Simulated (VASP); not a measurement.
# ZrPt (Cmcm) in VASP: single point with PBEsol

Aim: the single point of ZrPt with PBEsol.

Everything below comes from runs of VASP 6.6.1. Logs are shortened: lines on timing, memory, paths and dates and some standing lists are left out, and cuts for length are marked.

### Step 1. The cell of the first run

Symmetry: Cmcm, No. 63, orthorhombic system. The conventional cell has a = 3.433 Å, b = 10.407 Å, c = 4.282 Å, α = 90.00°, β = 90.00°, γ = 90.00°. Zr (site symmetry m2m) has 7 Pt at 2.77 to 2.98 Å and 8 Zr at 3.43 to 3.64 Å within 3.7 Å. Within 3.7 Å of Pt (site symmetry m2m) lie 7 Zr at 2.77 to 2.98 Å and 4 Pt at 2.88 to 3.43 Å.

### Step 2. Single point, PBEsol

Contents of INCAR:

```
SYSTEM = ZrPt
ALGO = Normal
EDIFF = 1E-6
ENCUT = 520
GGA = PS
ISIF = 2
ISMEAR = -1
LASPH = .TRUE.
LCHARG = .FALSE.
LREAL = .FALSE.
LWAVE = .FALSE.
NBANDS = 30
NELM = 80
PREC = Accurate
SIGMA = 0.1
```

Contents of KPOINTS:

```
k-points
0
G
  7 7 6
  0 0 0
```

Contents of POSCAR:

```
ZrPt
1.0
    1.7166630000     -5.2034080000      0.0000000000
    1.7166630000      5.2034080000      0.0000000000
    0.0000000000      0.0000000000      4.2824320000
Zr Pt
2 2
Direct
    0.8587500000      0.1412500000      0.7500000000
    0.1412500000      0.8587500000      0.2500000000
    0.5922650000      0.4077350000      0.7500000000
    0.4077350000      0.5922650000      0.2500000000
```

Potentials or basis: VASP PAW PBE potentials, release 64 (Zr_sv, Pt).

Launch:

```sh
> cat potpaw_PBE.64/Zr_sv/POTCAR potpaw_PBE.64/Pt/POTCAR > POTCAR
> mpirun -np 1 vasp_std > vasp.out
```

OUTCAR:

```text
SYSTEM = ZrPt
   EDIFF = 1E-6
   ENCUT = 520
   GGA = PS
   ISIF = 2
   ISMEAR = -1
   LASPH = .TRUE.
   LREAL = .FALSE.
   NELM = 80
   PREC = Accurate

 ion  position               nearest neighbor table
   1  0.859  0.141  0.750-   3 2.77   4 2.79   4 2.79   4 2.79   4 2.79   3 2.98   3 2.98   2 3.56
                             2 3.56   2 3.56   2 3.56   2 3.64   2 3.64
   2  0.141  0.859  0.250-   4 2.77   3 2.79   3 2.79   3 2.79   3 2.79   4 2.98   4 2.98   1 3.56
                             1 3.56   1 3.56   1 3.56   1 3.64   1 3.64
   3  0.592  0.408  0.750-   1 2.77   2 2.79   2 2.79   2 2.79   2 2.79   4 2.88   4 2.88   1 2.98
                             1 2.98
   4  0.408  0.592  0.250-   2 2.77   1 2.79   1 2.79   1 2.79   1 2.79   3 2.88   3 2.88   2 2.98
                             2 2.98

  LATTYP: Found a base centered orthorhombic cell.
 ALAT       =     3.4333260000
 B/A-ratio  =     3.0311179305
 C/A-ratio  =     1.2473129554

  Lattice vectors:

 A1 = (   1.7166630000,  -5.2034080000,   0.0000000000)
 A2 = (   1.7166630000,   5.2034080000,   0.0000000000)
 A3 = (   0.0000000000,   0.0000000000,   4.2824320000)

Analysis of symmetry for initial positions (statically):
=====================================================================
 Subroutine PRICEL returns:
 Original cell was already a primitive cell.

 Routine SETGRP: Setting up the symmetry group for a
 base centered orthorhombic supercell.

 Subroutine GETGRP returns: Found  8 space group operations
 (whereof  4 operations were pure point group operations)
 out of a pool of  8 trial point group operations.

The static configuration has the point symmetry C_2h.
 The point group associated with its full space group is D_2h.

Analysis of symmetry for dynamics (positions and initial velocities):
=====================================================================
 Subroutine PRICEL returns:
 Original cell was already a primitive cell.

 Routine SETGRP: Setting up the symmetry group for a
 base centered orthorhombic supercell.

 Subroutine GETGRP returns: Found  8 space group operations
 (whereof  4 operations were pure point group operations)
 out of a pool of  8 trial point group operations.

The dynamic configuration has the point symmetry C_2h.
 The point group associated with its full space group is D_2h.

 Subroutine INISYM returns: Found  8 space group operations
 (whereof  4 operations are pure point group operations),
 and found     1 'primitive' translations

----------------------------------------------------------------------------------------

                                     Primitive cell

  volume of cell :      76.5056

  direct lattice vectors                    reciprocal lattice vectors
     1.716663000 -5.203408000  0.000000000     0.291262758 -0.096090870  0.000000000
     1.716663000  5.203408000  0.000000000     0.291262758  0.096090870  0.000000000
     0.000000000  0.000000000  4.282432000     0.000000000  0.000000000  0.233512173

  length of vectors
     5.479268808  5.479268808  4.282432000     0.306704173  0.306704173  0.233512173

  position of ions in fractional coordinates (direct lattice)
     0.858750000  0.141250000  0.750000000
     0.141250000  0.858750000  0.250000000
     0.592265000  0.407735000  0.750000000
     0.407735000  0.592265000  0.250000000

  ion indices of the primitive-cell ions
   primitive index   ion index
                 1           1
                 2           2
                 3           3
                 4           4

----------------------------------------------------------------------------------------

 KPOINTS: k-points

Automatic generation of k-mesh.
 Grid dimensions read from file:
 generate k-points for:    7    7    6

 Generating k-lattice:

  Cartesian coordinates                     Fractional coordinates (reciprocal lattice)
     0.041608965 -0.013727267  0.000000000     0.142857143 -0.000000000  0.000000000
     0.041608965  0.013727267  0.000000000    -0.000000000  0.142857143  0.000000000
     0.000000000  0.000000000  0.038918695     0.000000000  0.000000000  0.166666667

  Length of vectors
     0.043814882  0.043814882  0.038918695

  Shift w.r.t. Gamma in fractional coordinates (k-lattice)
     0.000000000  0.000000000  0.000000000

 Subroutine IBZKPT returns following result:
 ===========================================

 Found     64 irreducible k-points:

 Following reciprocal coordinates:
            Coordinates               Weight
  0.000000  0.000000  0.000000      1.000000
  0.142857  0.000000  0.000000      4.000000
  0.285714  0.000000  0.000000      4.000000
  0.428571  0.000000  0.000000      4.000000
  0.142857  0.142857  0.000000      2.000000
  0.285714  0.142857  0.000000      4.000000
[... 16 lines left out ...]
  0.428571  0.142857  0.166667      8.000000
 -0.428571  0.142857  0.166667      8.000000
 [... further k-points ...]
   k-points           NKPTS =     64   k-points in BZ     NKDIM =     64   number of bands    NBANDS=     30
   number of dos      NEDOS =    301   number of ions     NIONS =      4
   total plane-waves  NPLWV =  56448
   dimension x,y,z NGX =    42 NGY =   42 NGZ =   32
   dimension x,y,z NGXF=    84 NGYF=   84 NGZF=   64
   ions per type =               2   2
   NGX,Y,Z   is equivalent  to a cutoff of  12.74, 12.74, 12.42 a.u.
   NGXF,Y,Z  is equivalent  to a cutoff of  25.49, 25.49, 24.85 a.u.
 SYSTEM =  ZrPt
   PREC   = accura    normal or accurate (medium, high low for compatibility)
   ISTART =      0    job   : 0-new  1-cont  2-samecut
   ICHARG =      2    charge: 1-file 2-atom 10-const
   ISPIN  =      1    spin polarized calculation?
   LNONCOLLINEAR =      F non collinear calculations
   LSORBIT =      F    spin-orbit coupling
   LASPH  =      T    aspherical Exc in radial PAW
   ENCUT  =  520.0 eV  38.22 Ry    6.18 a.u.  10.19 10.19  7.96*2*pi/ulx,y,z
   NELM   =     80;   NELMIN=  2; NELMDL= -5     # of ELM steps
   EDIFF  = 0.1E-05   stopping-criterion for ELM
   LREAL  =      F    real-space projection
   EDIFFG = 0.1E-04   stopping-criterion for IOM
   NSW    =      0    number of steps for IOM
   IBRION =     -1    ionic relax: 0-MD 1-quasi-New 2-CG
   NFREE  =      0    steps in history (QN), initial steepest desc. (CG)
   ISIF   =      2    stress and relaxation
   ISYM   =      2    0-nonsym 1-usesym 2-fastsym
   POTIM  = 0.5000    time-step for ionic-motion
   TEBEG  =    0.0;   TEEND  =   0.0 temperature during run
   PSTRESS=    0.0 pullay stress
   NELECT =      44.0000    total number of electrons
   NUPDOWN=      -1.0000    fix difference up-down
   EMIN   =  10.00;   EMAX   =-10.00  energy-range for DOS
   EFERMI =   0.00;   METHOD = LEGACY
   ISMEAR =    -1;   SIGMA  =   0.10  broadening in eV -4-tet -1-fermi 0-gaus
   EFERMI_NEDOS =   21; number of points for ismear=-14 and -15
   IALGO  =     38    algorithm
   IMIX   =      4    mixing-type and parameters
     AMIX     =   0.40;   BMIX     =  1.00
     AMIX_MAG =   1.60;   BMIX_MAG =  1.00
  volume/ion in A,a.u.               =      19.13       129.07
  Fermi-wavevector in a.u.,A,eV,Ry     =   1.361428  2.572725 25.218200  1.853485
  Thomas-Fermi vector in A             =   2.488005
   LORBIT       =      0    0 simple, 1 ext, 2 COOP (PROOUT), +10 PAW based schemes
   GGA     = PS    functional components
   LHFCALC =     F    Hartree Fock is set to
   AEXX    =    0.0000 exact exchange contribution
   IVDW    =     0    specifies the selected vdW correction
   LEPSILON=     F    determine dielectric tensor
   LRPA    =     F    only Hartree local field effects (RPA)
 non-spin polarized calculation
  energy-cutoff  :      520.00
  volume of cell :       76.51
 maximum number of plane-waves:      2092
 NGX is ok and might be reduce to    42
   NGX = 21   NGY = 21   NGZ = 15

 number of electron      44.0000000 magnetization

 Free energy of the ion-electron system (eV)
  ---------------------------------------------------
  ext. energy  EPLUGINS =         0.00000000
  ---------------------------------------------------
  free energy    TOTEN  =       -36.48656108 eV

  energy without entropy =      -36.41745535  energy(sigma->0) =      -36.45200822

 E-fermi :   9.9810     XC(G=0): -12.1527

 val. band max:        9.9635416934   @ k =   0.1429   0.0000   0.3333
 cond. band min:       9.9894068921   @ k =   0.2857   0.1429   0.3333
 fundamental gap:      0.0258651987
 Fermi energy:         9.9810247101

 k-point     1 :       0.0000    0.0000    0.0000
  band No.  band energies     occupation
      1     -39.1691      2.00000
      2     -39.1338      2.00000
      3     -17.3031      2.00000
      4     -17.2903      2.00000
      5     -17.1460      2.00000
      6     -17.1078      2.00000
[... 22 lines left out ...]
     29      13.7088      0.00000
     30      13.7376      0.00000

 k-point     2 :       0.1429    0.0000    0.0000
  band No.  band energies     occupation
      1     -39.1632      2.00000
      2     -39.1314      2.00000
      3     -17.2960      2.00000
      4     -17.2800      2.00000
      5     -17.1680      2.00000
      6     -17.1521      2.00000
[... 22 lines left out ...]
     29      13.6113      0.00000
     30      14.0101      0.00000

 k-point     3 :       0.2857    0.0000    0.0000
  band No.  band energies     occupation
      1     -39.1492      2.00000
      2     -39.1266      2.00000
      3     -17.2911      2.00000
      4     -17.2898      2.00000
      5     -17.2762      2.00000
      6     -17.2009      2.00000
[... 22 lines left out ...]
     29      13.6320      0.00000
     30      13.7423      0.00000

 k-point     4 :       0.4286    0.0000    0.0000
  band No.  band energies     occupation
      1     -39.1361      2.00000
      2     -39.1247      2.00000
      3     -17.3884      2.00000
      4     -17.3699      2.00000
      5     -17.2518      2.00000
      6     -17.1918      2.00000
[... 616 lines left out ...]
     29      13.5673      0.00000
     30      14.6065      0.00000

 k-point    23 :       0.4286    0.1429    0.1667
  band No.  band energies     occupation
      1     -39.1334      2.00000
      2     -39.1274      2.00000
      3     -17.3894      2.00000
      4     -17.3628      2.00000
      5     -17.2387      2.00000
      6     -17.2138      2.00000
[... 22 lines left out ...]
     29      13.7281      0.00000
     30      13.9119      0.00000

 k-point    24 :      -0.4286    0.1429    0.1667
  band No.  band energies     occupation
      1     -39.1446      2.00000
      2     -39.1305      2.00000
      3     -17.3017      2.00000
      4     -17.2917      2.00000
      5     -17.2584      2.00000
      6     -17.1896      2.00000
[... 22 lines left out ...]
     29      13.1864      0.00000
     30      14.0268      0.00000

 [... further k-points ...]

------------------------ aborting loop because EDIFF is reached ----------------------------------------

  FORCE on cell =-STRESS in cart. coord.  units (eV):
  Direction    XX          YY          ZZ          XY          YZ          ZX
  --------------------------------------------------------------------------------------
  -------------------------------------------------------------------------------------
  Total       -1.5989699     -2.2184499     -1.8695739      0.0000000      0.0000000      0.0000000
  in kB      -33.4855529    -46.4586738    -39.1525281      0.0000000      0.0000000      0.0000000
  external PRESSURE =     -39.6989183 kB  Pullay stress =       0.0000000 kB

 VOLUME and BASIS-vectors are now :
 -----------------------------------------------------------------------------
  energy-cutoff  :      520.00
  volume of cell :       76.51
      direct lattice vectors                 reciprocal lattice vectors
     1.716663000 -5.203408000  0.000000000     0.291262758 -0.096090870  0.000000000
     1.716663000  5.203408000  0.000000000     0.291262758  0.096090870  0.000000000
     0.000000000  0.000000000  4.282432000     0.000000000  0.000000000  0.233512173

 POSITION                                       TOTAL-FORCE (eV/Angst)
 -----------------------------------------------------------------------------------
      1.71666     -3.73345      3.21182         0.000000     -0.031457      0.000000
      1.71666      3.73345      1.07061         0.000000      0.031457      0.000000
      1.71666     -0.96018      3.21182         0.000000      0.101785     -0.000000
      1.71666      0.96018      1.07061         0.000000     -0.101785     -0.000000
 -----------------------------------------------------------------------------------
    total drift:                               -0.000000      0.000000     -0.000000

  FREE ENERGIE OF THE ION-ELECTRON SYSTEM (eV)
  ---------------------------------------------------
  free  energy   TOTEN  =       -36.4865610796 eV

  energy  without entropy=      -36.4174553549  energy(sigma->0) =      -36.45200822
```

Run time: 2.5 min. Hardware: 1 thread of AMD EPYC 7R13 (Zen 3), shared host; peak memory 0.27 GiB.

Results:

* Free energy: -36.4866 eV
* Pressure: -4.0 GPa
* Largest force: 0.102 eV/Å
* Band gap on the k mesh: zero (band 22 reaches 11.00 eV, above the bottom of band 23 at 9.59 eV)

Forces in eV/Å, atoms in the order of the input:
```
Zr   0.000 -0.031  0.000
Zr   0.000  0.031  0.000
Pt   0.000  0.102  0.000
Pt   0.000 -0.102  0.000
```

Levels at points of the mesh, in eV from the Fermi level:
```csv
k point,band 19,band 20,band 21,band 22,band 23,band 24,band 25,band 26
"(0.00, 0.00, 0.00)",-2.75,-2.20,-0.62,1.02,1.04,1.60,1.61,2.05
"(0.00, 0.00, 0.50)",-2.72,-2.72,-0.87,-0.87,0.76,0.76,0.86,0.86
```

Caveat: the PAW data sets were made with another functional, which shifts forces and pressure a little; spin-orbit coupling is left out, which moves the levels of the heavy elements.
